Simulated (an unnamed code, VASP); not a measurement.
## ZnSe (Stilleite) in two plane-wave programs

Aim: how closely do two programs agree when they are given the same cell, functional and k mesh? The cell is taken from a series of runs on this material, whose earlier steps may have relaxed, scaled, displaced or heated it; both programs get it as it stands.

Program: the unnamed code. Level of theory: plane waves, with VASP 6.6.1 beside it; PBE. Results are calculated unless marked as measured.

## Step 1: The starting structure

Symmetry: I-4m2, No. 119, tetragonal system. Conventional cell: a = 4.216 Å, b = 4.216 Å, c = 5.466 Å, α = 90.00°, β = 90.00°, γ = 90.00°. Nearest to Zn lie 4 Se at 2.51 Å. Nearest to Se lie 4 Zn at 2.51 Å. Farther neighbours and most contacts between anions are not listed.

## Step 2: unnamed code: zone-centre phonons, PBE

The unnamed code runs on its PAW soft_1 files.

Second derivatives magnify differences that forces hide, and they need a tight electronic threshold.

The input, input.yaml:

```yaml
crystal:
  lattice:
    - [0.0, 2.980967099, 2.7327513662]
    - [2.980967099, 0.0, 2.7327513662]
    - [2.980967099, 2.980967099, 0.0]
  atoms:
    - { symbol: Zn, position: [0.0, 0.0, 0.0] }
    - { symbol: Se, position: [0.75, 0.75, 0.75] }
kpoints:
  mp_grid: { grid: [12, 12, 12] }
hamiltonian:
  xc: pbe
  pseudopotentials: { kind: paw, paw: { folder: soft_1 } }
scf:
  occupations: { method: fixed }
output:
  eigenvalues: true
phonons:
  method: dfpt
  dielectric: true
  rigid_motions: translations
```

The run is started by

```console
$ dft run input.yaml --threads 4 --pin off --max-ram 10240MiB --backend cpu --events-out ev --progress --plain --runs-dir out
```

Numbers of over 12 decimals in the logs are rounded to 6 here.

Output:

```text
Engine: dft, x86_64-unknown-linux-gnu
Pseudopotentials: kind: paw
Pseudopotential: Zn, paw, valence charge 12, recommended cutoff 420 eV (normal), soft_1/Zn.paw
Pseudopotential: Se, paw, valence charge 16, recommended cutoff 420 eV (normal), soft_1/Se.paw
Functional definition: PBE
  parameter kappa = 0.804
  parameter beta = 0.066725
  exchange = pbe_x(kappa = kappa, mu = beta*pi^2/3)
  correlation = pbe_c(beta = beta)
Crystal: 2 atoms, lattice volume = 48.567 Å³
Basis set: ecut = 420 eV, 949 PW (Γ), exchange–correlation on 60×60×60 points (8 copies of the dense FFT grid, shifted against one another)
Bands: 18, of which v1, the nominal top of the filled ones, is band 14 counted from 1 (13 counted from 0)
Symmetry: 8 space group operations
k-points: 868 of 1728 (irreducible under 1 space group operation, time reversal used)
Non-local potential: Zn, projectors of the file, l = 0: 2, l = 1: 2, l = 2: 3, l = 3: 1
Non-local potential: Se, projectors of the file, l = 0: 2, l = 1: 2, l = 2: 3, l = 3: 1
PAW form: soft (Blöchl's): semilocal exchange-correlation on the pseudo side does not see the compensation charge
PAW one-centre angular grid: Zn, 590 points (default); XC on 64 Gauss nodes
PAW one-centre angular grid: Se, 590 points (default); XC on 64 Gauss nodes
Initial density: superposition of atomic densities (chi_scale 0.1, normalization cell, long waves kept (reshape's long-wave potential 0.00 eV rms))
Initial wavefunctions: pseudopotential atomic-orbital guess
Functional: x = pbe(κ = 0.804, μ = 0.219515), c = pbe(β = 0.066725)
SCF iter   1: F=—  HF=-8789.868575 eV  |F-HF|=—  |Δ(HF+E_count)|=         —  Δρ=6.07e-2  dr2=1.10e0  ethr=3.10e-3  ⟨swp⟩=4.2  Hψ=74574  notcnv=0  defer=1470
preconditioner: auto → none  [insulator: Δε(μ)=0.646 eV  Ē_g=12.475 eV  n_scr=14 (ndim 8)  ℏωp=22.6 eV  f_vac=0.079  ε∞_Penn≈4.3]
SCF iter   2: F=—  HF=-8789.612935 eV  |F-HF|=—  |Δ(HF+E_count)|=   2.56e-1  Δρ=2.47e-2  dr2=2.08e-1  ethr=3.10e-3  ⟨swp⟩=3.0  Hψ=34493  notcnv=0  defer=1705
SCF iter   3: F=—  HF=-8789.521999 eV  |F-HF|=—  |Δ(HF+E_count)|=   9.09e-2  Δρ=1.18e-2  dr2=3.59e-2  ethr=7.43e-4  ⟨swp⟩=2.0  Hψ=31306  notcnv=0  defer=1702
SCF iter   4: F=—  HF=-8789.516616 eV  |F-HF|=—  |Δ(HF+E_count)|=   5.38e-3  Δρ=2.76e-3  dr2=2.22e-3  ethr=1.28e-4  ⟨swp⟩=2.0  Hψ=31282  notcnv=0  defer=1702
SCF iter   5: F=—  HF=-8789.516770 eV  |F-HF|=—  |Δ(HF+E_count)|=   1.55e-4  Δρ=1.05e-3  dr2=3.38e-4  ethr=7.92e-6  ⟨swp⟩=2.0  Hψ=25310  notcnv=0  defer=1736
SCF iter   6: F=—  HF=-8789.516877 eV  |F-HF|=—  |Δ(HF+E_count)|=   1.07e-4  Δρ=7.86e-5  dr2=2.21e-6  ethr=1.21e-6  ⟨swp⟩=2.2  Hψ=25739  notcnv=0  defer=1736
SCF iter   7: F=—  HF=-8789.516877 eV  |F-HF|=—  |Δ(HF+E_count)|=   2.25e-7  Δρ=3.10e-5  dr2=3.81e-7  ethr=7.88e-9  ⟨swp⟩=2.0  Hψ=27776  notcnv=0  defer=4
SCF iter   8: F=—  HF=-8789.516877 eV  |F-HF|=—  |Δ(HF+E_count)|=   8.30e-8  Δρ=9.52e-6  dr2=2.35e-8  ethr=1.36e-9  ⟨swp⟩=2.0  Hψ=22568  notcnv=0  defer=17
SCF iter   9: F=—  HF=-8789.516877 eV  |F-HF|=—  |Δ(HF+E_count)|=   2.99e-9  Δρ=9.01e-7  dr2=2.22e-10  ethr=8.39e-11  ⟨swp⟩=2.0  Hψ=21748  notcnv=0  defer=17
SCF iter  10: F=-8789.516877 eV  HF=-8789.516877 eV  |F-HF|=0.00e0  |Δ(HF+E_count)|=  4.73e-11  Δρ=5.53e-8  dr2=1.01e-12  ethr=1.00e-12  ⟨swp⟩=8.1  Hψ=95548  notcnv=0
SCF 1 converged in 10 iterations: F = -8789.516877 eV  dr2 = 1.01e-12
  greatest PAW one-centre occupation: 1.000 electrons in one spin orbital (limit 2), on the Se atom at site 1 (counted from 0), in its partial waves of l = 2
NSCF: frozen V_eff on 3 k-points
DFPT response loops at Γ: preconditioner auto → none (the input reference at scf.mixing.eps_inf says where Resta's filter doesn't serve); β = 0.50; Broyden in place of MSR1
── the response to a field inside a basis, on 14×14×14 k-points: an SCF that follows is theirs, and a resumed run solves both again ──
Bands: 15, of which v1, the nominal top of the filled ones, is band 14 counted from 1 (13 counted from 0)
k-points: 735
Initial density: handed on by an earlier stage of this run
Initial wavefunctions: pseudopotential atomic-orbital guess (no wavefunctions were taken with the density)
Eigensolver: Dense (735 Hₖ)
SCF iter   1: F=—  HF=-8789.516278 eV  |F-HF|=—  |Δ(HF+E_count)|=         —  Δρ=2.61e-4  dr2=1.20e-5  ethr=1.00e-1
preconditioner: auto → none  [insulator: Δε(μ)=0.910 eV  Ē_g=9.139 eV  n_scr=14 (ndim 8)  ℏωp=22.6 eV  f_vac=0.134  ε∞_Penn≈7.1]
SCF iter   2: F=—  HF=-8789.516276 eV  |F-HF|=—  |Δ(HF+E_count)|=   2.80e-6  Δρ=2.96e-4  dr2=1.83e-5  ethr=4.29e-8
SCF iter   3: F=—  HF=-8789.516285 eV  |F-HF|=—  |Δ(HF+E_count)|=   9.39e-6  Δρ=2.61e-4  dr2=1.93e-5  ethr=4.29e-8
SCF iter   4: F=-8789.516275 eV  HF=-8789.516275 eV  |F-HF|=2.88e-8  |Δ(HF+E_count)|=   9.74e-6  Δρ=1.50e-5  dr2=5.84e-8  ethr=4.29e-8
SCF 1 converged in 4 iterations: F = -8789.516275 eV  dr2 = 5.84e-8
DFPT response loops at Γ: mixed as the last ones told, above
WARN: field response: ε∞ stands inside a basis, on 14×14×14 points; the force constants stand on the 12×12×12 k-mesh, whose period is 11.33 times the interband length at k = (0.0000, 0.0000, 0.0000), direct gap 0.837 eV, under 14: take them and everything formed from them as unconverged, and compare with a denser kpoints.mp_grid
SCF converged after 10 iterations
Free energy (F): -8789.516877 eV
Harris-Foulkes:  -8789.516877 eV  (|F-HF|=0.00e0)
Internal energy: -8789.516877 eV  (E = F + TS)
E sigma→0 (E₀):  -8789.516877 eV
Fermi energy:    5.860181 eV
--- Per-component energies (eV) ---
  E_band       = -406.889649
  E_kinetic    = 256.455586
  E_local      = -4931.090103  (includes V_loc(G=0)·N_el)
  E_nonlocal   = 466.554411
  E_hartree    = 2275.330148
  E_xc         = -162.670892
  E_vxc        = -140.231267  (∫ρ·V_xc dr)
  E_paw        = -4028.475647  (= ΣΔE_a)
  E_vpaw       = -609.237998  (= ΣTr[D̂ρ^β])
  E_aug_tail   = -0.000594  (compensation charges beyond the density's cutoff)
  E_ewald      = -2665.619786
  E_smearing   = -0.000000  (= −TS)
  E_closure    = 0.000000  (closes the sum)
  Σ components = -8789.516877   (vs F -8789.516877, Δ=0.00e0)
--- Band table (eV; the first three rows and the last of 868) ---
  k-point 0: bands = [... 10 lower, -0.3176, 5.6054, 5.6054, 5.8602, 6.6972, 11.5327, 11.5812, 11.5812]
  k-point 1: bands = [... 10 lower, -0.3187, 4.9378, 5.5325, 5.7338, 7.3314, 11.4087, 11.6795, 11.7203]
  k-point 2: bands = [... 10 lower, -0.3209, 3.8608, 5.3458, 5.5944, 8.0038, 11.3906, 11.8802, 12.0698]
  k-point 867: bands = [... 10 lower, -0.1874, 0.8947, 4.7071, 5.1366, 8.0547, 11.7931, 12.5031, 14.0964]
--- Phonons (Γ-DFPT): 4 representative perturbations + reference, on 868 of 1728 k-points (Σ response iterations 12) ---
  k mesh reduced under 1 symmetry operation, with k and −k counted as one. Each operation leaves every solved perturbation unchanged. A smaller set is not considered because the run solves the response to a homogeneous field
  ASR residual: 3.972e-5 → 0.000e0 eV/Å²; symmetrization residual: 5.283e-6 eV/Å²
  ASR residual per site (eV/Å²): 1.05e-5 3.97e-5
  Γ frequencies (cm⁻¹): 0.00 0.00 0.00 181.16 182.65 182.65
  ε∞ (high-frequency dielectric tensor):
        7.684838    -0.000000    -0.000000
       -0.000000     7.684838     0.000000
       -0.000000     0.000000     7.414326
  ε⁰ (static dielectric tensor: ions relaxed, cell fixed):
       12.027726    -0.000000    -0.000000
       -0.000000    12.027726    -0.000000
       -0.000000    -0.000000    10.753057
  ε⁰ − ε∞ (ionic part):
        4.342888     0.000000     0.000000
        0.000000     4.342888    -0.000000
        0.000000    -0.000000     3.338731
  softest optical mode at Γ: 181.16 cm⁻¹; the repairs (sum rule, projections) moved no ω² at Γ by more than (0.52 cm⁻¹)²
  Born effective charges Z* (e; rows j = field, columns β = displacement):
    site 0:
         2.26163    0.00000    0.00000
         0.00000    2.26163    0.00000
         0.00000    0.00000    1.96684
    site 1:
        -2.26163    0.00000    0.00000
         0.00000   -2.26163    0.00000
         0.00000    0.00000   -1.96684
  Z* charge neutrality: 8.225e-4 e pre-enforcement
  solved inside a basis spanned on kpoints, on 14×14×14 k-points transformed towards the longest dipole: ε∞ is read to err by 2.1e-2, Z* by 1.7e-2 e (field_mesh: kpoints solves on kpoints); Z* is corrected for what the basis lacks
  optical modes at Γ without the LO–TO term, one row a degenerate level:
      ω (cm⁻¹)  modes    IR ((D/Å)²/amu)
        181.16      1             2.4952
        182.65      2             6.5984
  optical modes at Γ + LO–TO along q̂ = [1.0000, 0.0000, 0.0000]:
      ω (cm⁻¹)  modes    IR ((D/Å)²/amu)
        181.16      1             2.4952
        182.65      1             3.2992
        228.51      1             3.2992
  optical modes at Γ + LO–TO along q̂ = [0.0000, 1.0000, 0.0000]:
      ω (cm⁻¹)  modes    IR ((D/Å)²/amu)
        181.16      1             2.4952
        182.65      1             3.2992
        228.51      1             3.2992
  optical modes at Γ + LO–TO along q̂ = [0.0000, 0.0000, 1.0000]:
      ω (cm⁻¹)  modes    IR ((D/Å)²/amu)
        182.65      2             6.5984
        218.17      1             2.4952
```

Elapsed: 6 min, on 4 threads of AMD EPYC (Zen 3), shared host; peak memory 3.5 GiB.

(Continued in part 2 of 2.)

[Lines on the potential files, build, host, timing and source positions are cut from VASP's logs without a mark.]

[Logs are printed without paths, hosts, clocks, repeated set-up lines and the standing remarks that a program may print on its own settings, such as how far it seeks lower states.]

[Hosts, paths, dates, database ids (printed as entryN), source tags and the programs' standing remarks are cut or masked in the printed files.]

[VASP runs that did not converge can be left out without a line of their own.]
